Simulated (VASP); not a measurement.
# SiC (Moissanite) with PBE + D3(BJ): from relaxation to properties

How well does PBE + D3(BJ) reproduce what experiment finds for SiC (Moissanite)? The cell is relaxed first, and properties follow on it. The steps: relaxing cell and atoms (PBE + D3(BJ)), single point with fields (PBE + D3(BJ)), band structure (PBE + D3(BJ)), total and projected DOS (PBE + D3(BJ)), vibrations at Γ (PBE + D3(BJ)), independent-particle dielectric function (PBE + D3(BJ)), core levels (PBE + D3(BJ)) and bands along the symmetry lines (TB-mBJ). Left out of this account: 1 further run (relaxation: it shows nothing beyond the runs told). The start is a cell from a database of measured crystal structures.

Calculated with VASP 6.6.1; PBE with D3(BJ); plane waves and PAW (Si, C), in the first sound run; inputs show where later runs differ.

**What experiment says.**

“Charge spill-out and work function of few-layer graphene on SiC(0001)” (2018, arxiv:1806.04908) quotes from earlier work for SiC, 6H (bulk crystal, literature): band gap (indirect gap, experimental literature value) 3.03 eV [Literature value cited in passing in the theory part; temperature and measurement method …].

Report form: the programs' logs are mostly left out.

### 1. Set-up

Before any relaxation, the start is as follows. Symmetry: P6_3mc, No. 186, hexagonal system. The conventional cell has a = 3.081 Å, b = 3.081 Å, c = 15.125 Å, α = 90.00°, β = 90.00°, γ = 120.00°. Nearest to Si lie 4 C at 1.88 to 1.90 Å. Nearest to Si lie 4 C at 1.89 Å. Nearest to C lie 4 Si at 1.88 to 1.89 Å. C has 4 Si at 1.89 Å nearest. Nearest to C lie 4 Si at 1.89 to 1.90 Å. Farther neighbours are not listed.

As a file:

```xyz
12
Lattice="3.0810 0.0000 0.0000 -1.5405 2.6682 0.0000 0.0000 0.0000 15.1248" Properties=species:S:1:pos:R:3 pbc="T T T"
Si    0.0000    0.0000    0.0000
Si    0.0000    0.0000    7.5624
Si    0.0000    1.7788    2.5168
Si    1.5405    0.8894   10.0792
Si    1.5405    0.8894    5.0350
Si    0.0000    1.7788   12.5974
C     0.0000    1.7788    0.6231
C     1.5405    0.8894    8.1855
C     1.5405    0.8894    3.1460
C     0.0000    1.7788   10.7084
C     0.0000    0.0000    5.6658
C     0.0000    0.0000   13.2282
```

### 2. Relaxing cell and atoms (PBE + D3(BJ))

The start need not lie at this functional's minimum. ISIF = 3 frees volume, shape and positions, and EDIFFG sets the threshold on forces and stress at which the search stops. PBE, the usual starting point, adds the gradient of the density. A dispersion term adds the long-range attraction that semilocal functionals lack. D3 with Becke-Johnson damping keeps a finite attraction at short range.

Contents of INCAR:

```
SYSTEM = SiC
PREC = Accurate
ENCUT = 520
EDIFF = 1E-06
NELM = 100
ISMEAR = 0
SIGMA = 0.05
LREAL = .FALSE.
ALGO = Normal
GGA = PE
IVDW = 12
NBANDS = 36
LORBIT = 11
LWAVE = .FALSE.
LCHARG = .FALSE.
KPAR = 8
IBRION = 2
NSW = 60
ISIF = 3
EDIFFG = -0.01
```

Contents of POSCAR:

```
SiC
1.0
    3.0810000000      0.0000000000      0.0000000000
   -1.5405000000      2.6682242691      0.0000000000
    0.0000000000      0.0000000000     15.1248000000
Si C
6 6
Direct
    0.0000000000      0.0000000000      0.0000000000
    0.0000000000      0.0000000000      0.5000000000
    0.3333333333      0.6666666667      0.1664000000
    0.6666666667      0.3333333333      0.6664000000
    0.6666666667      0.3333333333      0.3329000000
    0.3333333333      0.6666666667      0.8329000000
    0.3333333333      0.6666666667      0.0412000000
    0.6666666667      0.3333333333      0.5412000000
    0.6666666667      0.3333333333      0.2080000000
    0.3333333333      0.6666666667      0.7080000000
    0.0000000000      0.0000000000      0.3746000000
    0.0000000000      0.0000000000      0.8746000000
```

Contents of KPOINTS:

```
Automatic mesh
0
Gamma
7 7 2
0 0 0
```

Potentials, in the order of the species: Si and C (PBE family, release 64).

The run is started by

```console
$ mpirun -np 8 vasp_std
```

The job ended after 33 s (8 MPI ranks of Intel Xeon Platinum 8375C at 2.90GHz (Ice Lake), shared host; peak memory 2.5 GiB; 4.2 min of CPU time).

The gap is read on the k-mesh alone, so it is an upper bound where the band edges lie off the mesh. The run keeps the 12 symmetry operations of its start, so it cannot find a distortion of lower symmetry.

Relaxation path:

| step | energy less that of the first step (eV) | largest force (eV/Å) | pressure (GPa) | volume (Å³) |
| --- | --- | --- | --- | --- |
| 1 | 0.0000 | 0.1746 | -1.83 | 124.34 |
| 2 | 0.0006 | 0.1841 | 1.96 | 122.22 |
| 3 | -0.0079 | 0.0347 | 0.01 | 123.29 |
| 4 | -0.0079 | 0.0346 | -0.03 | 123.31 |
| 5 | -0.0080 | 0.0146 | 0.00 | 123.29 |
| 6 | -0.0080 | 0.0149 | 0.00 | 123.29 |
| 7 | -0.0080 | 0.0120 | 0.00 | 123.29 |
| 8 | -0.0080 | 0.0008 | 0.00 | 123.29 |

| conventional cell, symmetrised | before | after | change |
| --- | --- | --- | --- |
| a (Å) | 3.081 | 3.073 | -0.3 % |
| b (Å) | 3.081 | 3.073 | -0.3 % |
| c (Å) | 15.125 | 15.076 | -0.3 % |
| volume (Å³/atom) | 10.36 | 10.27 | -0.8 % |

Final coordinates:

```xyz
12
Lattice="3.0730 0.0000 0.0000 -1.5365 2.6613 0.0000 0.0000 0.0000 15.0759" Properties=species:S:1:pos:R:3 pbc="T T T"
Si    0.0000    0.0000   -0.0042
Si    0.0000    0.0000    7.5337
Si    0.0000    1.7742    2.5102
Si    1.5365    0.8871   10.0482
Si    1.5365    0.8871    5.0203
Si    0.0000    1.7742   12.5582
C     0.0000    1.7742    0.6258
C     1.5365    0.8871    8.1637
C     1.5365    0.8871    3.1357
C     0.0000    1.7742   10.6736
C     0.0000    0.0000    5.6440
C     0.0000    0.0000   13.1819
```

A gap read on the k-mesh alone can miss the band edges.

This step gave:

```yaml
electrons: 48
bands: 36
irreducible_k_points: 16
symmetry_operations: 12
free_energy_toten: -93.9608 eV
fermi_energy: 8.499 eV
pressure: 0.002320 GPa
metallic: no
valence_top_at_k: 0, 0, 0
conduction_bottom_at_k: 0.4286, 0, 0
least_direct_gap_at_k: 0.4286, 0, 0
scf_cycles_over_all_ionic_steps: 45
gap_on_the_k_mesh: 2.168 eV
least_direct_gap_on_the_k_mesh: 3.215 eV
```

It ends with a largest force of 0.001 eV/Å and a pressure of 0.00 GPa. The volume lies -0.8 % from that of the database's start, which holds the thermal and zero-point expansion of its experiment.

### 3. Single point with fields (PBE + D3(BJ))

The relaxed cell gets a fresh self-consistent run, on a basis set for its own volume, to fix the density and to check the remaining stress.

INCAR, as its differences from that of step 2:

```diff
@@ -14,7 +14,5 @@
 LWAVE = .FALSE.
-LCHARG = .FALSE.
-KPAR = 8
-IBRION = 2
-NSW = 60
-ISIF = 3
-EDIFFG = -0.01
+LCHARG = .TRUE.
+ISIF = 2
+LELF = .TRUE.
+LVHAR = .TRUE.
```

Contents of POSCAR:

```
SiC
1.0
    3.0729906900      0.0000000000      0.0000000000
   -1.5364953450      2.6612880031      0.0000000000
    0.0000000000      0.0000000000     15.0758547311
Si C
6 6
Direct
    0.0000000000      0.0000000000      0.9997201129
    0.0000000000      0.0000000000      0.4997201129
    0.3333333333      0.6666666667      0.1665062681
    0.6666666667      0.3333333333      0.6665062681
    0.6666666667      0.3333333333      0.3330012172
    0.3333333333      0.6666666667      0.8330012172
    0.3333333333      0.6666666667      0.0415070156
    0.6666666667      0.3333333333      0.5415070156
    0.6666666667      0.3333333333      0.2079938705
    0.3333333333      0.6666666667      0.7079938705
    0.0000000000      0.0000000000      0.3743715157
    0.0000000000      0.0000000000      0.8743715157
```

KPOINTS is that of step 2.

The run is started by

```console
$ mpirun -np 8 vasp_std
```

The job ended after 8.8 s (8 MPI ranks; peak memory 1.2 GiB; 60 s of CPU time).

Numbers from this step:

- electronic steps: 14
- bands: 40
- free energy (TOTEN): -93.9604 eV
- Fermi energy: 8.465 eV
- pressure: 0.007050 GPa

Valence electrons inside each PAW sphere by angular momentum. Sphere charges, by row:

| atom | s (e) | p (e) | d (e) | tot (e) |
| --- | --- | --- | --- | --- |
| Si1 | 0.708 | 0.976 | 0 | 1.684 |
| Si2 | 0.708 | 0.976 | 0 | 1.684 |
| Si3 | 0.708 | 0.977 | 0 | 1.685 |
| Si4 | 0.708 | 0.977 | 0 | 1.685 |
| Si5 | 0.709 | 0.974 | 0 | 1.683 |
| Si6 | 0.709 | 0.974 | 0 | 1.683 |
| C7 | 0.838 | 1.715 | 0 | 2.553 |
| C8 | 0.838 | 1.715 | 0 | 2.553 |
| C9 | 0.838 | 1.716 | 0 | 2.554 |
| C10 | 0.838 | 1.716 | 0 | 2.554 |
| C11 | 0.839 | 1.717 | 0 | 2.555 |
| C12 | 0.839 | 1.717 | 0 | 2.555 |

Valence density in the ac plane at fractional y = 0.000, with atoms of Si and C within 0.2 Å of it. It is the smooth field of the valence electrons, not physical close to the nuclei.

Ten even steps from '0' (0.0 e/Å³) to '9' (1.6 e/Å³), each cell a mean:
```
1122211111112221
6543211000112345
9996422111224699
8886432212234688
2222111111111222
0000111111111000
0001123343321100
0011223454322110
0000112222211000
0001111111111100
1112222222222211
0012333222333210
1122211111112221
6543211000112345
9996422111224699
8886432212234688
2222111111111222
0000111111111000
0001123343321100
0011223454322110
0000112222211000
0001111111111100
1112222222222211
0012333222333210
```
Columns run along a (3.1 Å), rows up along c (15.1 Å). Atoms in or near the plane, at fractional coordinates: Si at (0.00, 0.00), Si at (0.00, 0.50), C at (0.00, 0.37), C at (0.00, 0.87).

ELF in the ac plane at fractional y = 0.000, with atoms of Si and C within 0.2 Å of it. It is the smooth field of the valence electrons, not physical close to the nuclei.

Values, 24 rows by 16 columns, each cell a mean:
```
0.47 0.44 0.39 0.40 0.43 0.42 0.38 0.33 0.31 0.33 0.38 0.42 0.43 0.40 0.39 0.44
0.90 0.89 0.85 0.76 0.59 0.38 0.20 0.10 0.07 0.10 0.20 0.38 0.59 0.76 0.85 0.89
0.26 0.34 0.59 0.75 0.76 0.69 0.52 0.33 0.24 0.33 0.52 0.69 0.76 0.75 0.59 0.34
0.38 0.47 0.69 0.82 0.84 0.81 0.69 0.47 0.35 0.47 0.69 0.81 0.84 0.82 0.69 0.47
0.45 0.45 0.47 0.47 0.46 0.43 0.37 0.32 0.29 0.32 0.37 0.43 0.46 0.47 0.47 0.45
0.04 0.04 0.06 0.09 0.15 0.27 0.40 0.50 0.53 0.50 0.40 0.27 0.15 0.09 0.06 0.04
0.03 0.04 0.08 0.20 0.39 0.59 0.73 0.80 0.82 0.80 0.73 0.59 0.39 0.20 0.09 0.04
0.05 0.07 0.15 0.31 0.54 0.74 0.85 0.90 0.91 0.90 0.85 0.74 0.54 0.31 0.15 0.07
0.04 0.05 0.09 0.16 0.27 0.38 0.47 0.52 0.53 0.52 0.47 0.38 0.27 0.16 0.09 0.05
0.09 0.10 0.13 0.17 0.23 0.29 0.35 0.39 0.40 0.39 0.35 0.29 0.23 0.17 0.13 0.10
0.22 0.27 0.40 0.54 0.62 0.64 0.63 0.61 0.60 0.61 0.63 0.64 0.62 0.54 0.40 0.27
0.06 0.11 0.33 0.61 0.76 0.79 0.76 0.70 0.68 0.70 0.76 0.79 0.76 0.60 0.33 0.11
0.47 0.44 0.39 0.40 0.43 0.42 0.38 0.33 0.31 0.33 0.38 0.42 0.43 0.40 0.39 0.44
0.90 0.89 0.85 0.76 0.59 0.38 0.20 0.10 0.07 0.10 0.20 0.38 0.59 0.76 0.85 0.89
0.26 0.34 0.59 0.75 0.76 0.69 0.52 0.33 0.24 0.33 0.52 0.69 0.76 0.75 0.59 0.34
0.38 0.47 0.69 0.82 0.84 0.81 0.69 0.47 0.35 0.47 0.69 0.81 0.84 0.82 0.69 0.47
0.45 0.45 0.47 0.47 0.46 0.43 0.37 0.32 0.29 0.32 0.37 0.43 0.46 0.47 0.47 0.45
0.04 0.04 0.06 0.09 0.15 0.27 0.40 0.50 0.53 0.50 0.40 0.27 0.15 0.09 0.06 0.04
0.03 0.04 0.09 0.20 0.39 0.59 0.73 0.80 0.82 0.80 0.73 0.59 0.39 0.20 0.08 0.04
0.05 0.07 0.15 0.31 0.54 0.74 0.85 0.90 0.91 0.90 0.85 0.74 0.54 0.31 0.15 0.07
0.04 0.05 0.09 0.16 0.27 0.38 0.47 0.52 0.53 0.52 0.47 0.38 0.27 0.16 0.09 0.05
0.09 0.10 0.13 0.17 0.23 0.29 0.35 0.39 0.40 0.39 0.35 0.29 0.23 0.17 0.13 0.10
0.22 0.27 0.40 0.54 0.62 0.64 0.63 0.61 0.60 0.61 0.63 0.64 0.62 0.54 0.40 0.27
0.06 0.11 0.33 0.60 0.76 0.79 0.76 0.70 0.68 0.70 0.76 0.79 0.76 0.61 0.33 0.11
```
Columns run along a (3.1 Å), rows up along c (15.1 Å). Atoms in or near the plane, at fractional coordinates: Si at (0.00, 0.00), Si at (0.00, 0.50), C at (0.00, 0.37), C at (0.00, 0.87).

Electrostatic potential energy in the ac plane at fractional y = 0.000, with atoms of Si and C within 0.2 Å of it. With pseudopotentials it is smooth inside the atoms' cores, unlike the true potential.

Ten even steps from '_' (-74 eV) to '@' (3 eV), each cell a mean:
```
....::++##%%@@@@@@@@@@%%##++::..
####%%@@@@@@@@@@@@@@@@@@@@@@%%##
**++==##@@@@@@@@@@@@@@@@@@##==++
**++**%%@@@@%%%%%%%%%%@@@@%%**++
@@@@@@@@@@@@%%%%%%%%%%@@@@@@@@@@
@@@@@@@@@@@@@@@@@@@@@@@@@@@@@@@@
@@@@@@@@@@@@@@@@@@@@@@@@@@@@@@@@
@@@@@@@@@@@@%%%%%%%%%%@@@@@@@@@@
@@@@@@@@@@@@%%%%%%%%@@@@@@@@@@@@
@@@@@@@@@@@@@@@@@@@@@@@@@@@@@@@@
**####%%@@@@@@@@@@@@@@@@@@%%####
______==##%%@@@@@@@@@@%%##==____
....::++##%%@@@@@@@@@@%%##++::..
####%%@@@@@@@@@@@@@@@@@@@@@@%%##
**++==##@@@@@@@@@@@@@@@@@@##==++
**++**%%@@@@%%%%%%%%%%@@@@%%**++
@@@@@@@@@@@@%%%%%%%%%%@@@@@@@@@@
@@@@@@@@@@@@@@@@@@@@@@@@@@@@@@@@
@@@@@@@@@@@@@@@@@@@@@@@@@@@@@@@@
@@@@@@@@@@@@%%%%%%%%%%@@@@@@@@@@
@@@@@@@@@@@@@@%%%%%%%%@@@@@@@@@@
@@@@@@@@@@@@@@@@@@@@@@@@@@@@@@@@
**####%%@@@@@@@@@@@@@@@@@@%%####
______==##%%@@@@@@@@@@%%##==____
```
Columns run along a (3.1 Å; values clipped at the 3rd and 97th percentile), rows up along c (15.1 Å). Atoms in or near the plane, at fractional coordinates: Si at (0.00, 0.00), Si at (0.00, 0.50), C at (0.00, 0.37), C at (0.00, 0.87).

In this run the pressure is 0.01 GPa, small enough to go on.

### 4. Band structure (PBE + D3(BJ))

Levels along the symmetry lines show where the bands peak and cross; KPOINTS_OPT computes them in the converged potential.

Contents of INCAR:

```
SYSTEM = SiC
PREC = Accurate
ENCUT = 520
EDIFF = 1E-06
NELM = 100
ISMEAR = 0
SIGMA = 0.05
LREAL = .FALSE.
ALGO = Normal
GGA = PE
IVDW = 12
NBANDS = 52
LORBIT = 11
LWAVE = .FALSE.
LCHARG = .FALSE.
KPAR = 8
```

POSCAR is that of step 3.

KPOINTS is that of step 3.

Contents of KPOINTS_OPT:

```
Line mode
12
Line-mode
Reciprocal
  0.00000000   0.00000000   0.00000000 GAMMA
  0.50000000   0.00000000   0.00000000 M

  0.50000000   0.00000000   0.00000000 M
  0.33333333   0.33333333   0.00000000 K

  0.33333333   0.33333333   0.00000000 K
  0.00000000   0.00000000   0.00000000 GAMMA

  0.00000000   0.00000000   0.00000000 GAMMA
  0.00000000   0.00000000   0.50000000 A

  0.00000000   0.00000000   0.50000000 A
  0.50000000   0.00000000   0.50000000 L

  0.50000000   0.00000000   0.50000000 L
  0.33333333   0.33333333   0.50000000 H

  0.33333333   0.33333333   0.50000000 H
  0.00000000   0.00000000   0.50000000 A

  0.50000000   0.00000000   0.50000000 L
  0.50000000   0.00000000   0.00000000 M

  0.33333333   0.33333333   0.00000000 K
  0.33333333   0.33333333   0.50000000 H
```

The run is started by

```console
$ mpirun -np 8 vasp_std
```

Run time: 38 s. Hardware: 8 MPI ranks; peak memory 2.9 GiB.

This step gave:

| Property | Result |
| --- | --- |
| bands | 52 |
| Fermi energy | 8.525 eV |
| pressure | 0.006568 GPa |
| least gap on mesh and path | 2.019 eV |
| least direct gap on mesh and path | 3.124 eV |
| conduction bottom at k | 0.5, 0, 0.2273 |
| least direct gap at k | 0.5, 0, 0 |

The electronic bands at the labelled points (eV, zero at the valence-band top; v1 is the highest filled band, c1 the lowest empty one):

| point | v4 | v3 | v2 | v1 | c1 | c2 | c3 | c4 |
| --- | --- | --- | --- | --- | --- | --- | --- | --- |
| Γ | -0.30 | -0.03 | 0.00 | 0.00 | 5.24 | 5.41 | 5.82 | 6.33 |
| 0.55 of the way | -1.25 | -1.22 | -0.81 | -0.61 | 3.43 | 3.61 | 4.21 | 4.82 |
| M | -1.82 | -1.79 | -1.67 | -1.10 | 2.02 | 2.22 | 3.23 | 3.91 |
| 0.55 of the way | -2.51 | -2.24 | -2.08 | -1.77 | 2.92 | 3.62 | 4.47 | 5.04 |
| K | -3.17 | -2.22 | -2.07 | -2.07 | 3.49 | 3.49 | 3.78 | 5.09 |
| 0.45 of the way | -2.02 | -1.83 | -1.32 | -0.87 | 4.67 | 4.68 | 4.83 | 5.04 |
| Γ | -0.30 | -0.03 | 0.00 | 0.00 | 5.24 | 5.41 | 5.82 | 6.33 |
| 0.45 of the way | -0.21 | -0.20 | -0.02 | -0.02 | 5.25 | 5.37 | 5.88 | 6.25 |
| A | -0.10 | -0.10 | -0.10 | -0.10 | 5.30 | 5.30 | 6.05 | 6.05 |
| 0.45 of the way | -0.90 | -0.90 | -0.61 | -0.61 | 4.08 | 4.08 | 4.97 | 4.97 |
| L | -1.72 | -1.72 | -1.31 | -1.31 | 2.07 | 2.07 | 3.45 | 3.45 |
| 0.45 of the way | -2.60 | -2.60 | -1.63 | -1.63 | 3.10 | 3.10 | 4.48 | 4.48 |
| H | -2.65 | -2.65 | -2.26 | -2.26 | 3.67 | 3.67 | 4.36 | 4.36 |
| 0.55 of the way | -1.68 | -1.68 | -0.74 | -0.74 | 4.94 | 4.94 | 5.29 | 5.29 |
| A | -0.10 | -0.10 | -0.10 | -0.10 | 5.30 | 5.30 | 6.05 | 6.05 |
| jump to L | -1.72 | -1.72 | -1.31 | -1.31 | 2.07 | 2.07 | 3.45 | 3.45 |
| 0.45 of the way | -1.97 | -1.64 | -1.51 | -1.17 | 2.02 | 2.16 | 3.30 | 3.66 |
| M | -1.82 | -1.79 | -1.67 | -1.10 | 2.02 | 2.22 | 3.23 | 3.91 |
| jump to K | -3.17 | -2.22 | -2.07 | -2.07 | 3.49 | 3.49 | 3.78 | 5.09 |
| 0.45 of the way | -3.02 | -2.32 | -2.14 | -2.14 | 3.56 | 3.56 | 3.92 | 4.88 |
| H | -2.65 | -2.65 | -2.26 | -2.26 | 3.67 | 3.67 | 4.36 | 4.36 |

Of the projections kept (Si, C), the largest for each band there; the rest of the weight can lie on other orbitals:

| point | v4 | v3 | v2 | v1 | c1 | c2 | c3 | c4 |
| --- | --- | --- | --- | --- | --- | --- | --- | --- |
| Γ | C 0.84 | C 0.89 | C 0.90 | C 0.90 | Si 0.59 | Si 0.61 | Si 0.59 | Si 0.60 |
| M | C 0.67 | C 0.67 | C 0.68 | C 0.73 | C 0.59 | Si 0.57 | Si 0.72 | C 0.57 |
| K | C 0.58 | C 0.64 | C 0.64 | C 0.64 | Si 0.56 | Si 0.56 | Si 0.58 | C 0.80 |
| Γ | C 0.84 | C 0.89 | C 0.90 | C 0.90 | Si 0.59 | Si 0.61 | Si 0.59 | Si 0.60 |
| A | C 0.88 | C 0.88 | C 0.88 | C 0.88 | Si 0.59 | Si 0.59 | Si 0.61 | Si 0.61 |
| L | C 0.68 | C 0.68 | C 0.71 | C 0.71 | Si 0.51 | Si 0.51 | Si 0.64 | Si 0.64 |

The path lowers the gap by 0.15 eV against the mesh alone, so a band edge lies off the mesh.

On this path the gap is indirect, 2.02 eV, with the valence top at Γ and the conduction bottom between L and M. The least direct gap is 3.12 eV.

### 5. Total and projected DOS (PBE + D3(BJ))

A density of states needs more k-points than a total energy; ISMEAR = -5 takes tetrahedra, and LORBIT projects the states on the PAW spheres. The mesh is finer than in the run before.

INCAR, as its differences from that of step 4:

```diff
@@ -5,3 +5,3 @@
 NELM = 100
-ISMEAR = 0
+ISMEAR = -5
 SIGMA = 0.05
@@ -16 +16,2 @@
 KPAR = 8
+NEDOS = 2001
```

POSCAR is that of step 4.

Contents of KPOINTS:

```
Automatic mesh
0
Gamma
11 11 2
0 0 0
```

The run is started by

```console
$ mpirun -np 8 vasp_std
```

Run time: 18 s. Hardware: 8 MPI ranks; peak memory 2.9 GiB.

Numbers from this step:

- irreducible k points: 32
- free energy (TOTEN): -93.9708 eV
- Fermi energy: 8.237 eV
- pressure: 9.21e-4 GPa
- conduction bottom at k: 0.4545, 0, 0
- least direct gap at k: 0.4545, 0, 0
- gap on the k-mesh: 2.082 eV
- least direct gap on the k-mesh: 3.161 eV

The density of states has structure finer than the step of the table below, so its rows give means over 1 eV, whole bins alone (the curve runs from -12.0 to 5.58 eV). Peaks (eV: height): total -7.3: 7.44, -3.3: 6.57, -2.4: 7.34, -1.8: 7.70; C p -7.3: 1.31, -2.4: 2.44, -1.8: 2.80, 4.8: 0.465; Si p -10.6: 0.618, -3.3: 1.17, -2.4: 1.29, -1.8: 1.27; Si s -7.3: 1.87; C s -10.6: 2.24, -7.2: 0.307.

States under -12.0 eV and over 5.6 eV are left out. The density of states by energy, zero at the valence-band top; means over each step; values in states/eV/cell:

| energy (eV) | total | C p | Si p | Si s | C s |
| --- | --- | --- | --- | --- | --- |
| -11 | 3.67 | 0.0353 | 0.353 | 0.268 | 1.42 |
| -10 | 0.571 | 0.00262 | 0.0671 | 0.0130 | 0.244 |
| -9 | 0.00347 | 5.6e-4 | 4.0e-4 | 5.2e-4 | 9.8e-5 |
| -8 | 2.23 | 0.381 | 0.180 | 0.494 | 0.0673 |
| -7 | 4.62 | 0.818 | 0.346 | 1.03 | 0.261 |
| -6 | 2.60 | 0.501 | 0.291 | 0.333 | 0.213 |
| -5 | 3.83 | 0.875 | 0.579 | 0.254 | 0.169 |
| -4 | 4.54 | 1.19 | 0.748 | 0.223 | 0.139 |
| -3 | 6.07 | 1.84 | 1.07 | 0.170 | 0.106 |
| -2 | 6.86 | 2.41 | 1.15 | 0.0917 | 0.0657 |
| -1 | 4.57 | 1.84 | 0.629 | 0.0290 | 0.0255 |
| 0 | 0.718 | 0.326 | 0.0637 | 8.4e-4 | 9.4e-4 |
| 1 | 0 | 0 | 0 | 0 | 0 |
| 2 | 0.255 | 0.0127 | 0.0237 | 0.00516 | 0.0188 |
| 3 | 1.43 | 0.0985 | 0.133 | 0.0431 | 0.0807 |
| 4 | 2.99 | 0.258 | 0.277 | 0.149 | 0.121 |
| 5 | 3.71 | 0.347 | 0.353 | 0.319 | 0.128 |

The gap on this mesh is 2.08 eV, over the 2.02 eV of the band run, since this mesh misses a band edge. In the top eV of the valence band the largest shares in the PAW spheres are C p 43 % and Si p 11 %. The rest lies in smaller channels or between the spheres.

(Continued in part 2 of 2.)

[Lines on the potential files, build, host, timing and source positions are cut from VASP's logs without a mark.]

[Logs are printed without paths, hosts, clocks, repeated set-up lines and the standing remarks that a program may print on its own settings, such as how far it seeks lower states.]

[Hosts, paths, dates, database ids (printed as entryN), source tags and the programs' standing remarks are cut or masked in the printed files.]

[A measured line is paired with the nearest computed mode of its activity, which favours agreement.]

[In band tables of VASP the shares of atoms and orbitals are scaled to a sum of 1 inside the atoms' spheres.]
